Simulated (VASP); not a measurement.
Input of a VASP 6.6.1 run:

File INCAR:

```
PREC = Accurate
ENCUT = 600
EDIFF = 1E-7
ISMEAR = 0
SIGMA = 0.1
LREAL = F
LASPH = T
NELM = 60
ALGO = Normal
ISIF = 3
LWAVE = F
LCHARG = F
GGA = PE
IBRION = 2
NSW = 100
EDIFFG = -0.005
```

Contents of KPOINTS:

```
regular mesh
0
Gamma
  12 12 12
```

Contents of POSCAR:

```
YIn
1.0
    3.8100000000      0.0000000000      0.0000000000
    0.0000000000      3.8100000000      0.0000000000
    0.0000000000      0.0000000000      3.8100000000
Y In
1 1
Direct
    0.5000000000      0.5000000000      0.5000000000
    0.0000000000      0.0000000000      0.0000000000
```

Potentials or basis: VASP PAW PBE potentials, release 64 (Y_sv, In_d).

Run with:

```console
$ cat potpaw_PBE.64/Y_sv/POTCAR potpaw_PBE.64/In_d/POTCAR > POTCAR
$ mpirun -np 1 vasp_std > vasp.out
```

**Question.** Estimate the relaxed cell.

**Answer.** a = 3.766 Å, b = 3.766 Å, c = 3.766 Å, α = 90.00°, β = 90.00°, γ = 90.00°.

**Question.** What does it give for the space group after relaxing (to 0.05 Å)?

**Answer.** Pm-3m (No. 221).

Final structure:
```
Y In
1.0
     3.76636    0.00000    0.00000
     0.00000    3.76636    0.00000
     0.00000    0.00000    3.76636
Y In
1 1
Direct
  0.50000 0.50000 0.50000
  0.00000 0.00000 0.00000
```

Cost: the PBE cell relaxation behind this (2 atoms in its input) took 2.6 min of wall time on one MPI rank of Intel Xeon Platinum 8488C (Sapphire Rapids). The host was shared with other jobs.
